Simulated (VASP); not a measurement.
# BeNi (Pm-3m) in VASP: notebook

BeNi is run at these levels: PBEsol; tasks: single point.

Program: VASP 6.6.1. These are calculated values, not measurements. Logs are shortened: lines on timing, memory, paths and dates and some standing lists are left out, and cuts for length are marked.

## Step 1: The cell of the first run

The structure is cubic, space group Pm-3m (No. 221). The conventional cell has a = 2.587 Å, b = 2.587 Å, c = 2.587 Å, α = 90.00°, β = 90.00°, γ = 90.00°. Within 3.0 Å of Be (site symmetry m-3m) lie 8 Ni at 2.24 Å and 6 Be at 2.59 Å. Ni (site symmetry m-3m) has 8 Be at 2.24 Å and 6 Ni at 2.59 Å within 3.0 Å.

## Step 2: Single point, PBEsol, collinear spin, zero start

INCAR

```
PREC = Accurate
ENCUT = 600
EDIFF = 1E-6
ISMEAR = -1
SIGMA = 0.05
LREAL = F
LASPH = T
NELM = 200
ALGO = Normal
ISIF = 2
LWAVE = F
LCHARG = F
ISPIN = 2
MAGMOM = 0 0
LORBIT = 11
NUPDOWN = 0.0
LMAXMIX = 4
GGA = PS
NBANDS = 17
GGA_COMPAT = F
```

KPOINTS

```
Automatic mesh
0
Gamma
  13 13 13
```

POSCAR

```
BeNi
1.0
    2.5870000000      0.0000000000      0.0000000000
    0.0000000000      2.5870000000      0.0000000000
    0.0000000000      0.0000000000      2.5870000000
Be Ni
1 1
Direct
    0.0000000000      0.0000000000      0.0000000000
    0.5000000000      0.5000000000      0.5000000000
```

Potentials or basis: VASP PAW PBE potentials, release 64 (Be, Ni).

Run with:

```
$ cat potpaw_PBE.64/Be/POTCAR potpaw_PBE.64/Ni/POTCAR > POTCAR
$ mpirun -np 1 vasp_std > vasp.out
```

OUTCAR:

```text
PREC = Accurate
   ENCUT = 600
   EDIFF = 1E-6
   ISMEAR = -1
   LREAL = F
   LASPH = T
   NELM = 200
   ISIF = 2
   ISPIN = 2
   LORBIT = 11
   NUPDOWN = 0.0
   GGA = PS

 ion  position               nearest neighbor table
   1  0.000  0.000  0.000-   2 2.24   2 2.24   2 2.24   2 2.24   2 2.24   2 2.24   2 2.24   2 2.24

   2  0.500  0.500  0.500-   1 2.24   1 2.24   1 2.24   1 2.24   1 2.24   1 2.24   1 2.24   1 2.24

  LATTYP: Found a simple cubic cell.
 ALAT       =     2.5870000000

  Lattice vectors:

 A1 = (   2.5870000000,   0.0000000000,   0.0000000000)
 A2 = (   0.0000000000,   2.5870000000,   0.0000000000)
 A3 = (   0.0000000000,   0.0000000000,   2.5870000000)

Analysis of symmetry for initial positions (statically):
=====================================================================
 Subroutine PRICEL returns:
 Original cell was already a primitive cell.

 Routine SETGRP: Setting up the symmetry group for a
 simple cubic supercell.

 Subroutine GETGRP returns: Found 48 space group operations
 (whereof 48 operations were pure point group operations)
 out of a pool of 48 trial point group operations.

The static configuration has the point symmetry O_h .

Analysis of symmetry for dynamics (positions and initial velocities):
=====================================================================
 Subroutine PRICEL returns:
 Original cell was already a primitive cell.

 Routine SETGRP: Setting up the symmetry group for a
 simple cubic supercell.

 Subroutine GETGRP returns: Found 48 space group operations
 (whereof 48 operations were pure point group operations)
 out of a pool of 48 trial point group operations.

The dynamic configuration has the point symmetry O_h .

Analysis of structural, dynamic, and magnetic symmetry:
=====================================================================
 Subroutine PRICEL returns:
 Original cell was already a primitive cell.

 Routine SETGRP: Setting up the symmetry group for a
 simple cubic supercell.

 Subroutine GETGRP returns: Found 48 space group operations
 (whereof 48 operations were pure point group operations)
 out of a pool of 48 trial point group operations.

The overall configuration has the point symmetry O_h .

 Subroutine INISYM returns: Found 48 space group operations
 (whereof 48 operations are pure point group operations),
 and found     1 'primitive' translations

----------------------------------------------------------------------------------------

                                     Primitive cell

  volume of cell :      17.3137

  direct lattice vectors                    reciprocal lattice vectors
     2.587000000  0.000000000  0.000000000     0.386548125  0.000000000  0.000000000
     0.000000000  2.587000000  0.000000000     0.000000000  0.386548125  0.000000000
     0.000000000  0.000000000  2.587000000     0.000000000  0.000000000  0.386548125

  length of vectors
     2.587000000  2.587000000  2.587000000     0.386548125  0.386548125  0.386548125

  position of ions in fractional coordinates (direct lattice)
     0.000000000  0.000000000  0.000000000
     0.500000000  0.500000000  0.500000000

  ion indices of the primitive-cell ions
   primitive index   ion index
                 1           1
                 2           2

----------------------------------------------------------------------------------------

 KPOINTS: Automatic mesh

Automatic generation of k-mesh.
 Grid dimensions read from file:
 generate k-points for:   13   13   13

 Generating k-lattice:

  Cartesian coordinates                     Fractional coordinates (reciprocal lattice)
     0.029734471  0.000000000  0.000000000     0.076923077  0.000000000  0.000000000
     0.000000000  0.029734471  0.000000000     0.000000000  0.076923077  0.000000000
     0.000000000  0.000000000  0.029734471     0.000000000  0.000000000  0.076923077

  Length of vectors
     0.029734471  0.029734471  0.029734471

  Shift w.r.t. Gamma in fractional coordinates (k-lattice)
     0.000000000  0.000000000  0.000000000

 Subroutine IBZKPT returns following result:
 ===========================================

 Found     84 irreducible k-points:

 Following reciprocal coordinates:
            Coordinates               Weight
  0.000000  0.000000  0.000000      1.000000
  0.076923  0.000000  0.000000      6.000000
  0.153846  0.000000  0.000000      6.000000
  0.230769  0.000000  0.000000      6.000000
  0.307692  0.000000  0.000000      6.000000
  0.384615  0.000000  0.000000      6.000000
[... 16 lines left out ...]
  0.307692  0.307692  0.000000     12.000000
  0.384615  0.307692  0.000000     24.000000
 [... further k-points ...]
   k-points           NKPTS =     84   k-points in BZ     NKDIM =     84   number of bands    NBANDS=     17
   number of dos      NEDOS =    301   number of ions     NIONS =      2
   total plane-waves  NPLWV =  13824
   dimension x,y,z NGX =    24 NGY =   24 NGZ =   24
   dimension x,y,z NGXF=    48 NGYF=   48 NGZF=   48
   ions per type =               1   1
   NGX,Y,Z   is equivalent  to a cutoff of  15.42, 15.42, 15.42 a.u.
   NGXF,Y,Z  is equivalent  to a cutoff of  30.85, 30.85, 30.85 a.u.
 SYSTEM =  unknown system
   PREC   = accura    normal or accurate (medium, high low for compatibility)
   ISTART =      0    job   : 0-new  1-cont  2-samecut
   ICHARG =      2    charge: 1-file 2-atom 10-const
   ISPIN  =      2    spin polarized calculation?
   LNONCOLLINEAR =      F non collinear calculations
   LSORBIT =      F    spin-orbit coupling
   LASPH  =      T    aspherical Exc in radial PAW
   ENCUT  =  600.0 eV  44.10 Ry    6.64 a.u.   5.17  5.17  5.17*2*pi/ulx,y,z
   NELM   =    200;   NELMIN=  2; NELMDL= -5     # of ELM steps
   EDIFF  = 0.1E-05   stopping-criterion for ELM
   LREAL  =      F    real-space projection
   EDIFFG = 0.1E-04   stopping-criterion for IOM
   NSW    =      0    number of steps for IOM
   IBRION =     -1    ionic relax: 0-MD 1-quasi-New 2-CG
   NFREE  =      0    steps in history (QN), initial steepest desc. (CG)
   ISIF   =      2    stress and relaxation
   ISYM   =      2    0-nonsym 1-usesym 2-fastsym
   POTIM  = 0.5000    time-step for ionic-motion
   TEBEG  =    0.0;   TEEND  =   0.0 temperature during run
   PSTRESS=    0.0 pullay stress
   NELECT =      12.0000    total number of electrons
   NUPDOWN=       0.0000    fix difference up-down
   EMIN   =  10.00;   EMAX   =-10.00  energy-range for DOS
   EFERMI =   0.00;   METHOD = LEGACY
   ISMEAR =    -1;   SIGMA  =   0.05  broadening in eV -4-tet -1-fermi 0-gaus
   EFERMI_NEDOS =   21; number of points for ismear=-14 and -15
   IALGO  =     38    algorithm
   IMIX   =      4    mixing-type and parameters
     AMIX     =   0.40;   BMIX     =  1.00
     AMIX_MAG =   1.60;   BMIX_MAG =  1.00
  volume/ion in A,a.u.               =       8.66        58.42
  Fermi-wavevector in a.u.,A,eV,Ry     =   1.448790  2.737816 28.558532  2.098993
  Thomas-Fermi vector in A             =   2.566591
   LORBIT       =     11    0 simple, 1 ext, 2 COOP (PROOUT), +10 PAW based schemes
   GGA     = PS    functional components
   LHFCALC =     F    Hartree Fock is set to
   AEXX    =    0.0000 exact exchange contribution
   IVDW    =     0    specifies the selected vdW correction
   LEPSILON=     F    determine dielectric tensor
   LRPA    =     F    only Hartree local field effects (RPA)
 spin polarized calculation
  energy-cutoff  :      600.00
  volume of cell :       17.31
 maximum number of plane-waves:       591
 NGX is ok and might be reduce to    24
   NGX = 11   NGY = 11   NGZ = 11

 number of electron      12.0000004 magnetization      -0.0000000

 number of electron      12.0000004 magnetization       0.0000000

 Free energy of the ion-electron system (eV)
  ---------------------------------------------------
  ext. energy  EPLUGINS =         0.00000000
  ---------------------------------------------------
  free energy    TOTEN  =       -11.11783507 eV

  energy without entropy =      -11.10758283  energy(sigma->0) =      -11.11270895

 E-fermi :   9.1726     XC(G=0): -12.6354

 val. band max:        9.0803224163   @ k =   0.4615   0.3077   0.0000
 cond. band min:       9.1771033188   @ k =   0.4615   0.4615   0.1538
 fundamental gap:      0.0967809025
 Fermi energy:         9.1726309818

 spin component 1

 k-point     1 :       0.0000    0.0000    0.0000
  band No.  band energies     occupation
      1      -1.3095      1.00000
      2       5.4981      1.00000
      3       5.4981      1.00000
      4       7.8238      1.00000
      5       7.8238      1.00000
      6       7.8238      1.00000
[... 9 lines left out ...]
     16      40.2763      0.00000
     17      40.2763      0.00000
[... 441 lines left out ...]
 k-point    24 :       0.3846    0.3077    0.0000
  band No.  band energies     occupation
      1       3.0528      1.00000
      2       5.0877      1.00000
      3       6.3267      1.00000
      4       6.7858      1.00000
      5       7.1238      1.00000
      6       7.3739      1.00000
[... 9 lines left out ...]
     16      38.7648      0.00000
     17      40.8509      0.00000

 [... further k-points ...]

 spin component 2

 k-point     1 :       0.0000    0.0000    0.0000
  band No.  band energies     occupation
      1      -1.3095      1.00000
      2       5.4981      1.00000
      3       5.4981      1.00000
      4       7.8238      1.00000
      5       7.8238      1.00000
      6       7.8238      1.00000
[... 9 lines left out ...]
     16      40.2763      0.00000
     17      40.2763      0.00000
[... 441 lines left out ...]
 k-point    24 :       0.3846    0.3077    0.0000
  band No.  band energies     occupation
      1       3.0528      1.00000
      2       5.0877      1.00000
      3       6.3267      1.00000
      4       6.7858      1.00000
      5       7.1238      1.00000
      6       7.3739      1.00000
[... 9 lines left out ...]
     16      38.7648      0.00000
     17      40.8741      0.00000

 [... further k-points ...]

------------------------ aborting loop because EDIFF is reached ----------------------------------------

  FORCE on cell =-STRESS in cart. coord.  units (eV):
  Direction    XX          YY          ZZ          XY          YZ          ZX
  --------------------------------------------------------------------------------------
  -------------------------------------------------------------------------------------
  Total       -0.0722357     -0.0722357     -0.0722357     -0.0000000      0.0000000      0.0000000
  in kB       -6.6845652     -6.6845652     -6.6845652     -0.0000000      0.0000000      0.0000000
  external PRESSURE =      -6.6845652 kB  Pullay stress =       0.0000000 kB

 VOLUME and BASIS-vectors are now :
 -----------------------------------------------------------------------------
  energy-cutoff  :      600.00
  volume of cell :       17.31
      direct lattice vectors                 reciprocal lattice vectors
     2.587000000  0.000000000  0.000000000     0.386548125  0.000000000  0.000000000
     0.000000000  2.587000000  0.000000000     0.000000000  0.386548125  0.000000000
     0.000000000  0.000000000  2.587000000     0.000000000  0.000000000  0.386548125

 POSITION                                       TOTAL-FORCE (eV/Angst)
 -----------------------------------------------------------------------------------
      0.00000      0.00000      0.00000         0.000000      0.000000      0.000000
      1.29350      1.29350      1.29350         0.000000      0.000000      0.000000
 -----------------------------------------------------------------------------------
    total drift:                                0.000000     -0.000000     -0.000000

  FREE ENERGIE OF THE ION-ELECTRON SYSTEM (eV)
  ---------------------------------------------------
  free  energy   TOTEN  =       -11.1178350667 eV

  energy  without entropy=      -11.1075828344  energy(sigma->0) =      -11.11270895

 total charge

# of ion       s       p       d       tot
------------------------------------------
    1        0.443   0.711   0.000   1.154
    2        0.522   0.625   8.429   9.576
--------------------------------------------------
tot          0.965   1.336   8.429  10.730

 magnetization (x)

# of ion       s       p       d       tot
------------------------------------------
    1       -0.000  -0.000   0.000  -0.000
    2        0.000   0.000  -0.000   0.000
--------------------------------------------------
tot         -0.000  -0.000  -0.000  -0.000
```

Wall time 40 s (1 thread of Intel Xeon 8259CL, shared host); peak memory 0.18 GiB.

What came out:

* Free energy: -11.1178 eV
* Pressure: -0.7 GPa
* Net moment: 0.00 μB per cell
* Valence electrons inside the program's atomic spheres: Be 1.15; Ni 9.58

Caveat: the PAW data sets were made with another functional, which shifts forces and pressure a little; the total moment is fixed, so each spin has its own Fermi level.

## Step 3: Single point, PBEsol, collinear spin, ferromagnetic start

INCAR

```
SYSTEM = BeNi
  PREC = Accurate
  ENCUT = 600
  EDIFF = 1E-6
  ISMEAR = -1
  SIGMA = 0.05
  LREAL = .False.
  LASPH = .True.
  NELM = 200
  ALGO = Normal
  ISIF = 2
  LWAVE = .False.
  LCHARG = .False.
  ISPIN = 2
  MAGMOM = 0.02 0.28
  LORBIT = 11
  NUPDOWN = 0.3
  LMAXMIX = 4
  GGA = PS
  NBANDS = 17
  GGA_COMPAT = .False.
```

KPOINTS

```
regular mesh
0
Gamma
  13 13 13
  0 0 0
```

POSCAR is that of step 2.

Potentials or basis: VASP PAW PBE potentials, release 64 (Be, Ni).

Run with:

```
$ cat potpaw_PBE.64/Be/POTCAR potpaw_PBE.64/Ni/POTCAR > POTCAR
$ mpirun -np 1 vasp_std > vasp.out
```

OUTCAR:

```text
SYSTEM = BeNi
   PREC = Accurate
   ENCUT = 600
   EDIFF = 1E-6
   ISMEAR = -1
   LREAL = .False.
   LASPH = .True.
   NELM = 200
   ISIF = 2
   ISPIN = 2
   LORBIT = 11
   NUPDOWN = 0.3
   GGA = PS

 ion  position               nearest neighbor table
   1  0.000  0.000  0.000-   2 2.24   2 2.24   2 2.24   2 2.24   2 2.24   2 2.24   2 2.24   2 2.24

   2  0.500  0.500  0.500-   1 2.24   1 2.24   1 2.24   1 2.24   1 2.24   1 2.24   1 2.24   1 2.24

  LATTYP: Found a simple cubic cell.
 ALAT       =     2.5870000000

  Lattice vectors:

 A1 = (   2.5870000000,   0.0000000000,   0.0000000000)
 A2 = (   0.0000000000,   2.5870000000,   0.0000000000)
 A3 = (   0.0000000000,   0.0000000000,   2.5870000000)

[... 1174 lines left out ...]
 -----------------------------------------------------------------------------
  energy-cutoff  :      600.00
  volume of cell :       17.31
      direct lattice vectors                 reciprocal lattice vectors
     2.587000000  0.000000000  0.000000000     0.386548125  0.000000000  0.000000000
     0.000000000  2.587000000  0.000000000     0.000000000  0.386548125  0.000000000
     0.000000000  0.000000000  2.587000000     0.000000000  0.000000000  0.386548125

 POSITION                                       TOTAL-FORCE (eV/Angst)
 -----------------------------------------------------------------------------------
      0.00000      0.00000      0.00000         0.000000      0.000000      0.000000
      1.29350      1.29350      1.29350         0.000000      0.000000      0.000000
 -----------------------------------------------------------------------------------
    total drift:                                0.000000     -0.000000     -0.000000

  FREE ENERGIE OF THE ION-ELECTRON SYSTEM (eV)
  ---------------------------------------------------
  free  energy   TOTEN  =       -11.0863051751 eV

  energy  without entropy=      -11.0815198463  energy(sigma->0) =      -11.08391251

 total charge

# of ion       s       p       d       tot
------------------------------------------
    1        0.443   0.712   0.000   1.155
    2        0.526   0.622   8.428   9.576
--------------------------------------------------
tot          0.969   1.334   8.428  10.731

 magnetization (x)

# of ion       s       p       d       tot
------------------------------------------
    1        0.000   0.019   0.000   0.019
    2        0.013   0.017   0.237   0.266
--------------------------------------------------
tot          0.013   0.036   0.237   0.285
```

stdout:

```text
POSCAR found type information on POSCAR BeNi
 POSCAR found :  2 types and       2 ions
 scaLAPACK will be used
 -----------------------------------------------------------------------------
|                                                                             |
|                                                                             |
|     You enforced a specific xc type in the INCAR file but a different       |
|     I HOPE YOU KNOW WHAT YOU ARE DOING!                                     |
|                                                                             |
 -----------------------------------------------------------------------------

 LDA part: xc-table for (Slater+PW92), standard interpolation
 POSCAR, INCAR and KPOINTS ok, starting setup
 FFT: planning ... GRIDC
 FFT: planning ... GRID_SOFT
 FFT: planning ... GRID
 WAVECAR not read
 entering main loop
```

Wall time 44 s (1 thread of Intel Xeon 8259CL, shared host); peak memory 0.18 GiB.

What came out:

| Item | Value |
| --- | --- |
| Free energy | -11.0863 eV |
| Pressure | 0.1 GPa |
| Net moment | 0.30 μB per cell |
| Site moments | Be +0.02; Ni +0.27 μB |
| Valence electrons inside the program's atomic spheres | Be 1.16; Ni 9.58 |

Caveat: the PAW data sets were made with another functional, which shifts forces and pressure a little; the total moment is fixed, so each spin has its own Fermi level and the state may be an excited one.

## Step 4: Single point, PBEsol, collinear spin, ferromagnetic start

INCAR

```
SYSTEM = BeNi
PREC = Accurate
ENCUT = 600
EDIFF = 1E-6
ISMEAR = -1
SIGMA = 0.05
LREAL = .FALSE.
LASPH = .TRUE.
NELM = 200
ALGO = Normal
ISIF = 2
LWAVE = .FALSE.
LCHARG = .FALSE.
ISPIN = 2
MAGMOM = 0.04 0.55
LORBIT = 11
NUPDOWN = 0.6
LMAXMIX = 4
GGA = PS
NBANDS = 17
GGA_COMPAT = .FALSE.
```

KPOINTS

```
Automatic mesh
0
G
  13 13 13
  0 0 0
```

POSCAR is that of step 3.

Run with:

```
$ cat potpaw_PBE.64/Be/POTCAR potpaw_PBE.64/Ni/POTCAR > POTCAR
$ mpirun -np 1 vasp_std > vasp.out
```

Run time: 45 s. Hardware: 1 thread of Intel Xeon 8259CL, shared host; peak memory 0.18 GiB.

The run converged. Its results:

```yaml
Free_energy: -10.9388 eV
Pressure: 2.2 GPa
Net_moment: 0.60 μB per cell
Site_moments: Be +0.04; Ni +0.52 μB
Valence_electrons_inside_the_program's_atomic_spheres: Be 1.16; Ni 9.57
```

Caveat: the PAW data sets were made with another functional, which shifts forces and pressure a little; the total moment is fixed, so each spin has its own Fermi level and the state may be an excited one.

## Step 5: Overview

```tsv
spin	fixed moment (μB)	pressure (GPa)	moment (μB)
collinear, zero start	0.0	-0.7	0.00
collinear, ferromagnetic start	0.3	0.1	0.30
collinear, ferromagnetic start	0.6	2.2	0.60
```

Alike in all rows: task single point; level PBEsol; potentials or basis VASP PAW PBE potentials, release 64 (Be, Ni); cell as given; k mesh 13 × 13 × 13; cutoff (eV) 600; smearing fermi-dirac 0.05 eV.

Caveats: the PAW data sets were made with another functional, which shifts forces and pressure a little; the total moment is fixed, so each spin has its own Fermi level and the state may be an excited one (at least some runs); the total moment is fixed, so each spin has its own Fermi level (at least some runs).

Total energies depend on the potentials used, so only differences within one code and one set of settings carry meaning.
